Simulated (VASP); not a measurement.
Write the native input for VASP 6.6.1 that does the following.

| Item | Value |
| --- | --- |
| Task | single point |
| Functional | PBE |
| Potentials or basis | VASP PAW PBE potentials, release 64 (C, S, O) |
| Cutoff | 520 eV |
| k mesh | 4 × 4 × 4 |
| Occupations | gaussian, width 0.01 eV |
| Spin | no spin polarisation |
| Dipole correction | no |
| Further INCAR settings | ALGO = Fast; EDIFF = 1e-06; NBANDS = 15 |

The structure of CSO lies in POSCAR:

```
CSO
1.0
    3.2939900000      1.9017900000      2.0235200000
   -3.2939900000      1.9017900000      2.0235200000
    0.0000000000     -3.8035700000      2.0235200000
C S O
1 1 1
Direct
    0.7977000000      0.7977000000      0.7977000000
    0.5410000000      0.5410000000      0.5410000000
    0.9914900000      0.9914900000      0.9914900000
```

The cell comes from a database or a generator and needn't be the stable form of this composition.

One way to write it, as run:

INCAR

```
  PREC = Accurate
  ENCUT = 520
  EDIFF = 1E-6
  ISMEAR = 0
  SIGMA = 0.01
  LREAL = False
  LASPH = True
  NELM = 100
  ALGO = Fast
  ISIF = 2
  LWAVE = False
  LCHARG = False
  GGA = PE
  NBANDS = 15
```

KPOINTS

```
Automatic mesh
0
Gamma
  4 4 4
```

Potentials or basis: VASP PAW PBE potentials, release 64 (C, S, O).

Command:

```bash
$ cat potpaw_PBE.64/C/POTCAR potpaw_PBE.64/S/POTCAR potpaw_PBE.64/O/POTCAR > POTCAR
$ mpirun -np 1 vasp_std > vasp.out
```

Results of the run:

* Pressure: 0.2 GPa
* Largest force: 0.028 eV/Å
* Band gap on the k mesh: 4.96 eV, indirect (least direct gap 5.08 eV)

Caveat: the standard files for N, O and F lose accuracy on very short bonds.

Run time: 8 s on 1 thread of Intel(R) Xeon(R) Platinum 8488C (Sapphire Rapids), on a shared host, peak memory 0.17 GiB.
